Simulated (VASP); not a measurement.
# Lattice of CaCo2As2 across functionals and dispersion corrections

Which functional gives the lattice of CaCo2As2 as experiment finds it, and is a dearer one worth its cost? The levels: LDA, PBEsol, r2SCAN, r2SCAN + rVV10, BLYP + D3(BJ), optB88-vdW and AM05. The start is a computed cell from the Materials Project.

Program: VASP 6.6.1. Level of theory: LDA, spin-polarised from a ferromagnetic start; plane waves and PAW (Ca_sv, Co, As), in the first sound run; inputs show where later runs differ. Results are calculated unless marked as measured.

Experimental background.

“Crystallographic, Electronic, Thermal and Magnetic Properties of Single-Crystal SrCo2As2” (2013, arxiv:1306.5222) quotes from earlier work for CaCo2As2, ThCr2Si2-type collapsed tetragonal (bulk crystal): lattice constant c 10.2732 ± 0.0006 Å [literature value quoted in a comparison table; measurement temperature not stated].

## Step 1: The structure

The structure is tetragonal, space group I4/mmm (No. 139). Conventional cell: a = 4.009 Å, b = 4.009 Å, c = 10.094 Å, α = 90.00°, β = 90.00°, γ = 90.00°. Nearest to Ca lie 10 As at 3.15 to 3.67 Å and 8 Co at 3.22 Å. Nearest to Co lie 4 As at 2.31 Å and 4 Co at 2.83 Å and 4 Ca at 3.22 Å. As has 4 Co at 2.31 Å and 5 As at 2.76 to 3.64 Å and 5 Ca at 3.15 to 3.67 Å nearest. Farther neighbours are not listed.

Structure file:

```xyz
5
Lattice="-2.0044 2.0044 5.0470 2.0044 -2.0044 5.0470 2.0044 2.0044 -5.0470" Properties=species:S:1:pos:R:3 pbc="T T T"
Ca    0.0000    0.0000    0.0000
Co    0.0000    2.0044    2.5235
Co    2.0044    0.0000    2.5235
As    0.0000    0.0000    3.6690
As    0.0000    0.0000    6.4250
```

## Step 2: Magnetic order: ferromagnetic

The properties of a magnet depend on its order, so a few collinear patterns are compared first on the cell as listed, beginning with all moments parallel. LDA, the lowest rung, knows the local density alone.

Contents of INCAR:

```
SYSTEM = CaCo2As2
PREC = Accurate
ENCUT = 400
EDIFF = 1E-06
NELM = 100
ISMEAR = -1
SIGMA = 0.05
LREAL = .FALSE.
ALGO = Normal
GGA = CA
NBANDS = 30
ISPIN = 2
MAGMOM = 0 2 2 0 0
LASPH = .TRUE.
LMAXMIX = 4
LORBIT = 11
LWAVE = .FALSE.
LCHARG = .FALSE.
KPAR = 8
ISIF = 2
```

Contents of POSCAR:

```
CaCo2As2
1.0
   -2.0043614094      2.0043614094      5.0470084001
    2.0043614094     -2.0043614094      5.0470084001
    2.0043614094      2.0043614094     -5.0470084001
Ca Co As
1 2 2
Direct
    0.0000000000      0.0000000000      0.0000000000
    0.7500000000      0.2500000000      0.5000000000
    0.2500000000      0.7500000000      0.5000000000
    0.3634838400      0.3634838400      0.0000000000
    0.6365161600      0.6365161600      0.0000000000
```

Contents of KPOINTS:

```
Automatic mesh
0
Gamma
8 8 8
0 0 0
```

Potentials, in the order of the species: Ca_sv, Co and As (PBE family, release 64).

Command:

```bash
$ mpirun -np 8 vasp_std
```

Output:

```text
[banner, memory and clock lines left out]
running    8 mpi-ranks, on    1 nodes
 distrk:  each k-point on    1 cores,    8 groups
 distr:  one band on    1 cores,    1 groups

 POSCAR found type information on POSCAR CaCoAs
 POSCAR found :  3 types and       5 ions
|                                                                             |
|           W    W    AA    RRRRR   N    N  II  N    N   GGGG   !!!           |
|           W    W   A  A   R    R  NN   N  II  NN   N  G    G  !!!           |
|           W    W  A    A  R    R  N N  N  II  N N  N  G       !!!           |
|           W WW W  AAAAAA  RRRRR   N  N N  II  N  N N  G  GGG   !            |
|           WW  WW  A    A  R   R   N   NN  II  N   NN  G    G                |
|           W    W  A    A  R    R  N    N  II  N    N   GGGG   !!!           |
|                                                                             |
|     For optimal performance we recommend to set                             |
|       NCORE = 2 up to number-of-cores-per-socket                            |
|     NCORE specifies how many cores store one orbital (NPAR=cpu/NCORE).      |
|     This setting can greatly improve the performance of VASP for DFT.       |
|     The default, NCORE=1 might be grossly inefficient on modern             |
|     multi-core architectures or massively parallel machines. Do your        |
|     Unfortunately you need to use the default for GW and RPA                |
|     calculations (for HF NCORE is supported but not extensively tested      |
|     yet).                                                                   |
|                                                                             |

|                                                                             |
|               ----> ADVICE to this user running VASP <----                  |
|                                                                             |
|     You enforced a specific xc type in the INCAR file but a different       |
|     [... a line on the potential file left out ...]
|     I HOPE YOU KNOW WHAT YOU ARE DOING!                                     |
|                                                                             |

 LDA part: xc-table for (Slater(with rela. corr.)+CA(PZ))
 , standard interpolation
 POSCAR, INCAR and KPOINTS ok, starting setup
 FFT: planning ... GRIDC
 FFT: planning ... GRID_SOFT
 FFT: planning ... GRID
 WAVECAR not read
 entering main loop
       N       E                     dE             d eps       ncg     rms          rms(c)
DAV:   1     0.248121664032E+03    0.24812E+03   -0.14272E+04  7080   0.110E+03
DAV:   2    -0.190317400575E+02   -0.26715E+03   -0.25530E+03  7314   0.294E+02
DAV:   3    -0.346425082068E+02   -0.15611E+02   -0.15056E+02  8600   0.808E+01
DAV:   4    -0.353546259983E+02   -0.71212E+00   -0.70509E+00 11926   0.149E+01
DAV:   5    -0.353662088706E+02   -0.11583E-01   -0.11576E-01  8790   0.157E+00    0.185E+01
DAV:   6    -0.446149227061E+02   -0.92487E+01   -0.65211E+01  8910   0.100E+02    0.306E+01
DAV:   7    -0.328018152914E+02    0.11813E+02   -0.28214E+01  8658   0.764E+01    0.395E+00
DAV:   8    -0.329211304523E+02   -0.11932E+00   -0.32001E+00  9868   0.105E+01    0.268E+00
DAV:   9    -0.328658346786E+02    0.55296E-01   -0.25694E-01 10964   0.501E+00    0.738E-01
DAV:  10    -0.328644571042E+02    0.13776E-02   -0.13225E-02  8454   0.713E-01    0.274E-01
DAV:  11    -0.328639919105E+02    0.46519E-03   -0.15010E-03 10724   0.331E-01    0.196E-01
DAV:  12    -0.328638177022E+02    0.17421E-03   -0.31756E-04 10082   0.155E-01    0.651E-02
DAV:  13    -0.328638227342E+02   -0.50320E-05   -0.41458E-05  9854   0.563E-02    0.284E-02
DAV:  14    -0.328638230365E+02   -0.30230E-06   -0.74850E-06 10490   0.199E-02
   1 F= -.32863823E+02 E0= -.32850521E+02  d E =-.266036E-01  mag=     1.2150
```

It took 73 s on 8 MPI ranks of Intel Xeon Platinum 8375C at 2.90GHz (Ice Lake), shared host; peak memory 2.6 GiB; 9.5 min of CPU time.

Lines that name or quote the potential files are left out of all logs, and their timing lines are given in words.

Parts of OUTCAR (step 2):

```text
ion  position               nearest neighbor table
   1  0.000  0.000  0.000-
   2  0.750  0.250  0.500-   4 2.31   5 2.31   4 2.31   5 2.31   3 2.83   3 2.83   3 2.83   3 2.83

  LATTYP: Found a body centered tetragonal cell.
 ALAT       =     4.0087228188
 C/A-ratio  =     2.5180131569

 Subroutine GETGRP returns: Found 16 space group operations
 (whereof 16 operations were pure point group operations)

The static configuration has the point symmetry D_4h.

 Found     59 irreducible k-points:

   k-points           NKPTS =     59   k-points in BZ     NKDIM =     59   number of bands    NBANDS=     30

   dimension x,y,z NGX =    40 NGY =   40 NGZ =   40
   dimension x,y,z NGXF=    80 NGYF=   80 NGZF=   80

   ENCUT  =  400.0 eV  29.40 Ry    5.42 a.u.   9.44  9.44  9.44*2*pi/ulx,y,z

   NELECT =      38.0000    total number of electrons

 k-points in reciprocal lattice and weights: Automatic mesh
   0.00000000  0.00000000  0.00000000       0.002
   0.12500000  0.00000000 -0.00000000       0.016
   0.25000000  0.00000000 -0.00000000       0.016
   0.37500000  0.00000000 -0.00000000       0.016
   0.50000000  0.00000000 -0.00000000       0.008
   0.12500000  0.12500000 -0.00000000       0.016
   0.25000000  0.12500000 -0.00000000       0.031
   0.37500000  0.12500000 -0.00000000       0.031
   0.50000000  0.12500000 -0.00000000       0.031
[...]
-0.37500000 -0.37500000  0.37500000       0.004
   0.50000000  0.50000000  0.50000000       0.002

 average (electrostatic) potential at core
       1 -42.2359       2 -80.8269       3 -80.8269       4 -47.5418       5 -47.5418

 E-fermi :   6.9660

 spin component 1
 k-point     1 :       0.0000    0.0000    0.0000
  band No.  band energies     occupation
    ...
     15       5.5804      1.00000
     16       5.7473      1.00000
     17       5.9236      1.00000
     18       5.9236      1.00000
     19       6.1493      1.00000
     20       7.5749      0.00001
     21       8.3448      0.00000
     22       8.3448      0.00000
     23       9.5813      0.00000
     24      10.5143      0.00000
    ...

 k-point     2 :       0.1250    0.0000   -0.0000
  band No.  band energies     occupation
    ...
     15       5.5847      1.00000
     16       5.6680      1.00000
     17       5.7297      1.00000
     18       5.8250      1.00000
     19       6.4042      0.99999
     20       7.1664      0.01786
     21       8.1647      0.00000
     22       8.6124      0.00000
     23      10.0949      0.00000
     24      10.4743      0.00000
    ...

 k-point     3 :       0.2500    0.0000   -0.0000
  band No.  band energies     occupation
    ...
     16       5.4536      1.00000
     17       5.5287      1.00000
     18       5.7787      1.00000
     19       6.7996      0.96538
     20       6.8731      0.86503
     21       7.9235      0.00000
     22       9.1352      0.00000
     23       9.8684      0.00000
     24      10.7646      0.00000
     25      11.3732      0.00000
    ...

 k-point     4 :       0.3750    0.0000   -0.0000
  band No.  band energies     occupation
    ...
     14       5.1160      1.00000
     15       5.1327      1.00000
     16       5.1675      1.00000
     17       5.4428      1.00000
     18       5.8049      1.00000
     19       7.0244      0.23735
     20       7.1082      0.05504
     21       8.0685      0.00000
     22       9.0402      0.00000
     23       9.8803      0.00000
    ...

 k-point     5 :       0.5000    0.0000   -0.0000
  band No.  band energies     occupation
    ...
     14       4.8205      1.00000
     15       5.0048      1.00000
     16       5.0270      1.00000
     17       5.4128      1.00000
     18       5.8051      1.00000
     19       7.0370      0.19461
     20       7.7630      0.00000
     21       8.0596      0.00000
     22       8.3609      0.00000
     23       9.7515      0.00000
    ...

 k-point     6 :       0.1250    0.1250   -0.0000
  band No.  band energies     occupation
    ...
     15       5.5367      1.00000
     16       5.6081      1.00000
     17       5.6362      1.00000
     18       5.8766      1.00000
     19       6.4033      0.99999
     20       7.1535      0.02299
     21       7.7437      0.00000
     22       9.3479      0.00000
     23       9.8957      0.00000
     24      10.5182      0.00000
    ...

  Total       -3.3723928     -3.3723928     -2.1740202      0.0000000      0.0000000      0.0000000
  in kB      -66.6196970    -66.6196970    -42.9465299      0.0000000      0.0000000      0.0000000
  external PRESSURE =     -58.7286413 kB  Pullay stress =       0.0000000 kB

  energy-cutoff  :      400.00
  volume of cell :       81.10
      direct lattice vectors                 reciprocal lattice vectors
    -2.004361409  2.004361409  5.047008400     0.000000000  0.249456010  0.099068589
     2.004361409 -2.004361409  5.047008400     0.249456010  0.000000000  0.099068589
     2.004361409  2.004361409 -5.047008400     0.249456010  0.249456010  0.000000000

 POSITION                                       TOTAL-FORCE (eV/Angst)
 -----------------------------------------------------------------------------------
      0.00000      0.00000      0.00000         0.000000      0.000000     -0.000000
     -0.00000      2.00436      2.52350         0.000000      0.000000     -0.000000
      2.00436     -0.00000      2.52350         0.000000      0.000000     -0.000000
      0.00000      0.00000      3.66901         0.000000      0.000000     -0.040624
      0.00000      0.00000      6.42500        -0.000000     -0.000000      0.040624
 -----------------------------------------------------------------------------------
    total drift:                                0.000000     -0.000000     -0.000000

  FREE ENERGIE OF THE ION-ELECTRON SYSTEM (eV)
  ---------------------------------------------------
  free  energy   TOTEN  =       -32.8638230365 eV

  energy  without entropy=      -32.8372194194  energy(sigma->0) =      -32.85052123

 total charge
# of ion       s       p       d       tot
------------------------------------------
    1        2.031   5.840   0.297   8.168
    2        0.414   0.489   7.517   8.419
    3        0.414   0.489   7.517   8.419
    4        1.216   1.553   0.098   2.867
    5        1.216   1.553   0.098   2.867
--------------------------------------------------
tot          5.291   9.924  15.526  30.740

 magnetization (x)
# of ion       s       p       d       tot
------------------------------------------
    1       -0.001   0.001   0.008   0.008
    2        0.010   0.003   0.572   0.585
    3        0.010   0.003   0.572   0.585
    4        0.002   0.006  -0.002   0.006
    5        0.002   0.006  -0.002   0.006
--------------------------------------------------
tot          0.023   0.020   1.148   1.190

[... 6 further parts left out ...]
```

The PAW data sets were made with PBE, though LDA sets exist; this is a small mismatch. At this level the cell is under a tension of 5.9 GPa, so at these settings it is away from equilibrium.

Numbers from this step:

- SCF cycles: 14
- electrons: 38
- bands: 30
- irreducible k-points: 59
- symmetry operations: 16
- free energy (TOTEN): -32.86 eV
- energy at zero smearing: -32.85 eV
- Fermi energy: 6.966 eV
- pressure: -5.873 GPa
- moment of the cell, from the last line of the log: 1.215 μB
- metallic: yes

Spin moment in the PAW sphere by atom:

```
atom  spin moment in the PAW sphere (μB)
 Ca1                               0.008
 Co2                               0.585
 Co3                               0.585
 As4                               0.006
 As5                               0.006
```

The run ends ferromagnetic with a largest moment of 0.58 μB, and the mesh shows no gap.

(Continued in part 2 of 7.)

[Lines on the potential files, build, host, timing and source positions are cut from VASP's logs without a mark.]

[Logs are printed without paths, hosts, clocks, repeated set-up lines and the standing remarks that a program may print on its own settings, such as how far it seeks lower states.]

[Hosts, paths, dates, database ids (printed as entryN), source tags and the programs' standing remarks are cut or masked in the printed files.]

[A measured line is paired with the nearest computed mode of its activity, which favours agreement.]

[In band tables of VASP the shares of atoms and orbitals are scaled to a sum of 1 inside the atoms' spheres.]
